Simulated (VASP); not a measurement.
# Cs3GaF6 (Fm-3m) in VASP: single point with r2SCAN

Aim: the single point of Cs3GaF6 with r2SCAN.

All numbers are computed with VASP 6.6.1; they aren't measurements. Logs are shortened: lines on timing, memory, paths and dates and some standing lists are left out, and cuts for length are marked.

### 1 The cell of the first run

Symmetry: Fm-3m, No. 225, cubic system. The conventional cell has a = 9.437 Å, b = 9.437 Å, c = 9.437 Å, α = 90.00°, β = 90.00°, γ = 90.00°. Within 4.4 Å of Cs (site symmetry -43m) lie 12 F at 3.37 Å and 4 Cs at 4.09 Å and 4 Ga at 4.09 Å. Within 3.7 Å of Cs (site symmetry m-3m) lie 6 F at 2.80 Å. Within 2.5 Å of Ga (site symmetry m-3m) lie 6 F at 1.92 Å. F (site symmetry 4mm) has 1 Ga at 1.92 Å within 2.5 Å.

### 2 Single point, r2SCAN

File POSCAR:

```
Cs3GaF6
1.0
    0.0000000000      4.7186720000      4.7186720000
    4.7186720000      0.0000000000      4.7186720000
    4.7186720000      4.7186720000      0.0000000000
Cs Ga F
3 1 6
Direct
    0.7500000000      0.7500000000      0.7500000000
    0.2500000000      0.2500000000      0.2500000000
    0.0000000000      0.0000000000      0.0000000000
    0.5000000000      0.5000000000      0.5000000000
    0.2965000000      0.7035000000      0.7035000000
    0.7035000000      0.2965000000      0.7035000000
    0.7035000000      0.2965000000      0.2965000000
    0.2965000000      0.7035000000      0.2965000000
    0.7035000000      0.7035000000      0.2965000000
    0.2965000000      0.2965000000      0.7035000000
```

File INCAR.step1:

```
SYSTEM = Cs3GaF6
ALGO = Normal ; EDIFF = 1E-4
ENCUT = 520 ; GGA = PE
ISMEAR = 1 ; LASPH = .TRUE.
LCHARG = .FALSE. ; LREAL = .FALSE.
LWAVE = .TRUE. ; NBANDS = 52
NELM = 60 ; PREC = Accurate
SIGMA = 0.0186
```

File INCAR.step2:

```
SYSTEM = Cs3GaF6
ALGO = Normal ; EDIFF = 1E-6
ENCUT = 520 ; ISIF = 2
ISMEAR = 1 ; ISTART = 1
LASPH = .TRUE. ; LCHARG = .FALSE.
LMIXTAU = .TRUE. ; LREAL = .FALSE.
LWAVE = .FALSE. ; METAGGA = R2SCAN
NBANDS = 52 ; NELM = 60
PREC = Accurate ; SIGMA = 0.0186
```

File KPOINTS:

```
k-points
0
G
  5 5 5
  0 0 0
```

Potentials or basis: VASP PAW PBE potentials, release 64 (Cs_sv, Ga_d, F).

Launch:

```console
cat potpaw_PBE.64/Cs_sv/POTCAR potpaw_PBE.64/Ga_d/POTCAR potpaw_PBE.64/F/POTCAR > POTCAR
cp INCAR.step1 INCAR
mpirun -np 1 vasp_std > vasp.out
cp INCAR.step2 INCAR
mpirun -np 1 vasp_std > vasp.out
```

OUTCAR:

```text
SYSTEM = Cs3GaF6
   EDIFF = 1E-6
   ENCUT = 520
   ISIF = 2
   ISMEAR = 1
   ISTART = 1
   LASPH = .TRUE.
   LREAL = .FALSE.
   METAGGA = R2SCAN
   NELM = 60
   PREC = Accurate

 ion  position               nearest neighbor table
   1  0.750  0.750  0.750-
   2  0.250  0.250  0.250-
   3  0.000  0.000  0.000-
   4  0.500  0.500  0.500-   5 1.92   6 1.92   7 1.92   8 1.92   9 1.92  10 1.92
   5  0.297  0.703  0.703-   4 1.92
   6  0.703  0.297  0.703-   4 1.92
   7  0.703  0.297  0.297-   4 1.92
   8  0.297  0.703  0.297-   4 1.92
   9  0.703  0.703  0.297-   4 1.92
  10  0.297  0.297  0.703-   4 1.92

  LATTYP: Found a face centered cubic cell.
 ALAT       =     9.4373440000

  Lattice vectors:

 A1 = (   0.0000000000,   4.7186720000,   4.7186720000)
 A2 = (   4.7186720000,   0.0000000000,   4.7186720000)
 A3 = (   4.7186720000,   4.7186720000,   0.0000000000)

Analysis of symmetry for initial positions (statically):
=====================================================================
 Subroutine PRICEL returns:
 Original cell was already a primitive cell.

 Routine SETGRP: Setting up the symmetry group for a
 face centered cubic supercell.

 Subroutine GETGRP returns: Found 48 space group operations
 (whereof 48 operations were pure point group operations)
 out of a pool of 48 trial point group operations.

The static configuration has the point symmetry O_h .

Analysis of symmetry for dynamics (positions and initial velocities):
=====================================================================
 Subroutine PRICEL returns:
 Original cell was already a primitive cell.

 Routine SETGRP: Setting up the symmetry group for a
 face centered cubic supercell.

 Subroutine GETGRP returns: Found 48 space group operations
 (whereof 48 operations were pure point group operations)
 out of a pool of 48 trial point group operations.

The dynamic configuration has the point symmetry O_h .

 Subroutine INISYM returns: Found 48 space group operations
 (whereof 48 operations are pure point group operations),
 and found     1 'primitive' translations

----------------------------------------------------------------------------------------

                                     Primitive cell

  volume of cell :     210.1306

  direct lattice vectors                    reciprocal lattice vectors
     0.000000000  4.718672000  4.718672000    -0.105962016  0.105962016  0.105962016
     4.718672000  0.000000000  4.718672000     0.105962016 -0.105962016  0.105962016
     4.718672000  4.718672000  0.000000000     0.105962016  0.105962016 -0.105962016

  length of vectors
     6.673209939  6.673209939  6.673209939     0.183531596  0.183531596  0.183531596

  position of ions in fractional coordinates (direct lattice)
     0.750000000  0.750000000  0.750000000
     0.250000000  0.250000000  0.250000000
     0.000000000  0.000000000  0.000000000
     0.500000000  0.500000000  0.500000000
     0.296500000  0.703500000  0.703500000
     0.703500000  0.296500000  0.703500000
     0.703500000  0.296500000  0.296500000
     0.296500000  0.703500000  0.296500000
     0.703500000  0.703500000  0.296500000
     0.296500000  0.296500000  0.703500000

  ion indices of the primitive-cell ions
   primitive index   ion index
                 1           1
                 2           2
                 3           3
                 4           4
                 5           5
                 6           6
                 7           7
                 8           8
                 9           9
                10          10

----------------------------------------------------------------------------------------

 KPOINTS: k-points

Automatic generation of k-mesh.
 Grid dimensions read from file:
 generate k-points for:    5    5    5

 Generating k-lattice:

  Cartesian coordinates                     Fractional coordinates (reciprocal lattice)
    -0.021192403  0.021192403  0.021192403     0.200000000  0.000000000  0.000000000
     0.021192403 -0.021192403  0.021192403     0.000000000  0.200000000  0.000000000
     0.021192403  0.021192403 -0.021192403     0.000000000  0.000000000  0.200000000

  Length of vectors
     0.036706319  0.036706319  0.036706319

  Shift w.r.t. Gamma in fractional coordinates (k-lattice)
     0.000000000  0.000000000  0.000000000

 Subroutine IBZKPT returns following result:
 ===========================================

 Found     10 irreducible k-points:

 Following reciprocal coordinates:
            Coordinates               Weight
  0.000000  0.000000  0.000000      1.000000
  0.200000  0.000000  0.000000      8.000000
  0.400000  0.000000  0.000000      8.000000
  0.200000  0.200000  0.000000      6.000000
  0.400000  0.200000  0.000000     24.000000
 -0.400000  0.200000  0.000000     24.000000
 -0.200000  0.200000  0.000000     12.000000
  0.400000  0.400000  0.000000      6.000000
 -0.400000  0.400000  0.000000     12.000000
 -0.400000  0.400000  0.200000     24.000000
   k-points           NKPTS =     10   k-points in BZ     NKDIM =     10   number of bands    NBANDS=     52
   number of dos      NEDOS =    301   number of ions     NIONS =     10
   total plane-waves  NPLWV = 125000
   dimension x,y,z NGX =    50 NGY =   50 NGZ =   50
   dimension x,y,z NGXF=   100 NGYF=  100 NGZF=  100
   ions per type =               3   1   6
   NGX,Y,Z   is equivalent  to a cutoff of  12.46, 12.46, 12.46 a.u.
   NGXF,Y,Z  is equivalent  to a cutoff of  24.91, 24.91, 24.91 a.u.
 SYSTEM =  Cs3GaF6
   PREC   = accura    normal or accurate (medium, high low for compatibility)
   ISTART =      1    job   : 0-new  1-cont  2-samecut
   ICHARG =      0    charge: 1-file 2-atom 10-const
   ISPIN  =      1    spin polarized calculation?
   LNONCOLLINEAR =      F non collinear calculations
   LSORBIT =      F    spin-orbit coupling
   LASPH  =      T    aspherical Exc in radial PAW
   ENCUT  =  520.0 eV  38.22 Ry    6.18 a.u.  12.41 12.41 12.41*2*pi/ulx,y,z
   NELM   =     60;   NELMIN=  2; NELMDL=  0     # of ELM steps
   EDIFF  = 0.1E-05   stopping-criterion for ELM
   LREAL  =      F    real-space projection
   EDIFFG = 0.1E-04   stopping-criterion for IOM
   NSW    =      0    number of steps for IOM
   IBRION =     -1    ionic relax: 0-MD 1-quasi-New 2-CG
   NFREE  =      0    steps in history (QN), initial steepest desc. (CG)
   ISIF   =      2    stress and relaxation
   ISYM   =      2    0-nonsym 1-usesym 2-fastsym
   POTIM  = 0.5000    time-step for ionic-motion
   TEBEG  =    0.0;   TEEND  =   0.0 temperature during run
   PSTRESS=    0.0 pullay stress
   NELECT =      82.0000    total number of electrons
   NUPDOWN=      -1.0000    fix difference up-down
   EMIN   =  10.00;   EMAX   =-10.00  energy-range for DOS
   EFERMI =   0.00;   METHOD = LEGACY
   ISMEAR =     1;   SIGMA  =   0.02  broadening in eV -4-tet -1-fermi 0-gaus
   EFERMI_NEDOS =   21; number of points for ismear=-14 and -15
   IALGO  =     38    algorithm
   IMIX   =      4    mixing-type and parameters
     AMIX     =   0.40;   BMIX     =  1.00
     AMIX_MAG =   1.60;   BMIX_MAG =  1.00
  volume/ion in A,a.u.               =      21.01       141.80
  Fermi-wavevector in a.u.,A,eV,Ry     =   1.196326  2.260729 19.472613  1.431197
  Thomas-Fermi vector in A             =   2.332269
   LORBIT       =      0    0 simple, 1 ext, 2 COOP (PROOUT), +10 PAW based schemes
   METAGGA = R2SCAN    functional components
   LHFCALC =     F    Hartree Fock is set to
   AEXX    =    0.0000 exact exchange contribution
   IVDW    =     0    specifies the selected vdW correction
   LEPSILON=     F    determine dielectric tensor
   LRPA    =     F    only Hartree local field effects (RPA)
 non-spin polarized calculation
 Methfessel and Paxton  Order N= 1 SIGMA  =   0.02
  energy-cutoff  :      520.00
  volume of cell :      210.13
 maximum number of plane-waves:      5696
 NGX is ok and might be reduce to    50
   NGX = 25   NGY = 25   NGZ = 25

 number of electron      81.9999980 magnetization

 Free energy of the ion-electron system (eV)
  ---------------------------------------------------
  ext. energy  EPLUGINS =         0.00000000
  ---------------------------------------------------
  free energy    TOTEN  =      -135.34239047 eV

  energy without entropy =     -135.34278780  energy(sigma->0) =     -135.34252291

 E-fermi :  -2.2232     XC(G=0):  -9.2092

 val. band max:       -2.2371839293   @ k =  -0.4000   0.2000   0.0000
 cond. band min:       4.6409521598   @ k =   0.0000   0.0000   0.0000
 fundamental gap:      6.8781360890
 Fermi energy:        -2.2232433346

 k-point     1 :       0.0000    0.0000    0.0000
  band No.  band energies     occupation
      1     -23.4391      2.00000
      2     -22.9096      2.00000
      3     -22.9096      2.00000
      4     -22.9096      2.00000
      5     -22.8153      2.00000
      6     -22.8153      2.00000
[... 44 lines left out ...]
     51       8.2766      0.00000
     52       9.9532      0.00000

 k-point     2 :       0.2000    0.0000    0.0000
  band No.  band energies     occupation
      1     -23.4220      2.00000
      2     -22.9286      2.00000
      3     -22.9076      2.00000
      4     -22.9076      2.00000
      5     -22.8179      2.00000
      6     -22.8179      2.00000
[... 44 lines left out ...]
     51       8.3403      0.00000
     52       9.2790      0.00000

 k-point     3 :       0.4000    0.0000    0.0000
  band No.  band energies     occupation
      1     -23.3913      2.00000
      2     -22.9619      2.00000
      3     -22.9036      2.00000
      4     -22.9036      2.00000
      5     -22.8220      2.00000
      6     -22.8220      2.00000
[... 44 lines left out ...]
     51       8.5136      0.00000
     52       8.5439      0.00000

 k-point     4 :       0.2000    0.2000    0.0000
  band No.  band energies     occupation
      1     -23.4173      2.00000
      2     -22.9235      2.00000
      3     -22.9103      2.00000
      4     -22.9103      2.00000
      5     -22.8249      2.00000
      6     -22.8149      2.00000
[... 44 lines left out ...]
     51       8.3412      0.00000
     52       8.9221      0.00000

 k-point     5 :       0.4000    0.2000    0.0000
  band No.  band energies     occupation
      1     -23.3931      2.00000
      2     -22.9445      2.00000
      3     -22.9083      2.00000
      4     -22.9073      2.00000
      5     -22.8336      2.00000
      6     -22.8174      2.00000
[... 44 lines left out ...]
     51       8.5222      0.00000
     52       8.7866      0.00000

 k-point     6 :      -0.4000    0.2000    0.0000
  band No.  band energies     occupation
      1     -23.3821      2.00000
      2     -22.9568      2.00000
      3     -22.9099      2.00000
      4     -22.9039      2.00000
      5     -22.8306      2.00000
      6     -22.8217      2.00000
[... 44 lines left out ...]
     51       8.2817      0.00000
     52       8.4210      0.00000

 k-point     7 :      -0.2000    0.2000    0.0000
  band No.  band energies     occupation
      1     -23.4012      2.00000
      2     -22.9434      2.00000
      3     -22.9119      2.00000
      4     -22.9036      2.00000
      5     -22.8221      2.00000
      6     -22.8215      2.00000
[... 44 lines left out ...]
     51       8.4134      0.00000
     52       8.5601      0.00000

 k-point     8 :       0.4000    0.4000    0.0000
  band No.  band energies     occupation
      1     -23.3850      2.00000
      2     -22.9256      2.00000
      3     -22.9113      2.00000
      4     -22.9113      2.00000
      5     -22.8568      2.00000
      6     -22.8147      2.00000
[... 44 lines left out ...]
     51       8.8308      0.00000
     52       9.1840      0.00000

 k-point     9 :      -0.4000    0.4000    0.0000
  band No.  band energies     occupation
      1     -23.3781      2.00000
      2     -22.9305      2.00000
      3     -22.9188      2.00000
      4     -22.9089      2.00000
      5     -22.8520      2.00000
      6     -22.8171      2.00000
[... 44 lines left out ...]
     51       8.8951      0.00000
     52       8.9676      0.00000

 k-point    10 :      -0.4000    0.4000    0.2000
  band No.  band energies     occupation
      1     -23.3796      2.00000
      2     -22.9409      2.00000
      3     -22.9141      2.00000
      4     -22.9098      2.00000
      5     -22.8414      2.00000
      6     -22.8194      2.00000
[... 44 lines left out ...]
     51       8.4211      0.00000
     52       8.8427      0.00000

------------------------ aborting loop because EDIFF is reached ----------------------------------------

  FORCE on cell =-STRESS in cart. coord.  units (eV):
  Direction    XX          YY          ZZ          XY          YZ          ZX
  --------------------------------------------------------------------------------------
  -------------------------------------------------------------------------------------
  Total       -0.9907885     -0.9907885     -0.9907885      0.0000000      0.0000000      0.0000000
  in kB       -7.5544379     -7.5544379     -7.5544379      0.0000000      0.0000000      0.0000000
  external PRESSURE =      -7.5544379 kB  Pullay stress =       0.0000000 kB

 VOLUME and BASIS-vectors are now :
 -----------------------------------------------------------------------------
  energy-cutoff  :      520.00
  volume of cell :      210.13
      direct lattice vectors                 reciprocal lattice vectors
     0.000000000  4.718672000  4.718672000    -0.105962016  0.105962016  0.105962016
     4.718672000  0.000000000  4.718672000     0.105962016 -0.105962016  0.105962016
     4.718672000  4.718672000  0.000000000     0.105962016  0.105962016 -0.105962016

 POSITION                                       TOTAL-FORCE (eV/Angst)
 -----------------------------------------------------------------------------------
      7.07801      7.07801      7.07801        -0.000000     -0.000000     -0.000000
      2.35934      2.35934      2.35934        -0.000000     -0.000000     -0.000000
      0.00000      0.00000      0.00000        -0.000000     -0.000000      0.000000
      4.71867      4.71867      4.71867        -0.000000     -0.000000     -0.000000
      6.63917      4.71867      4.71867        -0.213883     -0.000000      0.000000
      4.71867      6.63917      4.71867        -0.000000     -0.213883      0.000000
      2.79817      4.71867      4.71867         0.213883     -0.000000      0.000000
      4.71867      2.79817      4.71867        -0.000000      0.213883      0.000000
      4.71867      4.71867      6.63917        -0.000000     -0.000000     -0.213883
      4.71867      4.71867      2.79817        -0.000000     -0.000000      0.213883
 -----------------------------------------------------------------------------------
    total drift:                                0.000000      0.000000      0.000000

  FREE ENERGIE OF THE ION-ELECTRON SYSTEM (eV)
  ---------------------------------------------------
  free  energy   TOTEN  =      -135.3423904719 eV

  energy  without entropy=     -135.3427877956  energy(sigma->0) =     -135.34252291
```

It took 6.3 min on 1 thread of AMD EPYC 9R14 (Zen 4), shared host; peak memory 0.4 GiB.

What came out:

- Free energy: -135.3424 eV
- Pressure: -0.8 GPa
- Largest force: 0.214 eV/Å
- Band gap on the k mesh: 6.88 eV (least direct gap 6.93 eV)

Forces on the atoms (eV/Å):
```
Cs   0.000  0.000  0.000
Cs   0.000  0.000  0.000
Cs   0.000  0.000  0.000
Ga   0.000  0.000  0.000
F   -0.214  0.000  0.000
F    0.000 -0.214  0.000
F    0.214  0.000  0.000
F    0.000  0.214  0.000
F    0.000  0.000 -0.214
F    0.000  0.000  0.214
```

Caveat: the PAW data sets were made with another functional, which shifts forces and pressure a little; spin-orbit coupling is left out, which moves the levels of the heavy elements; an odd mesh through Γ misses points on the zone boundary, where band edges can lie. r2SCAN opens gaps a little over a GGA but as a rule still falls short of measured ones.
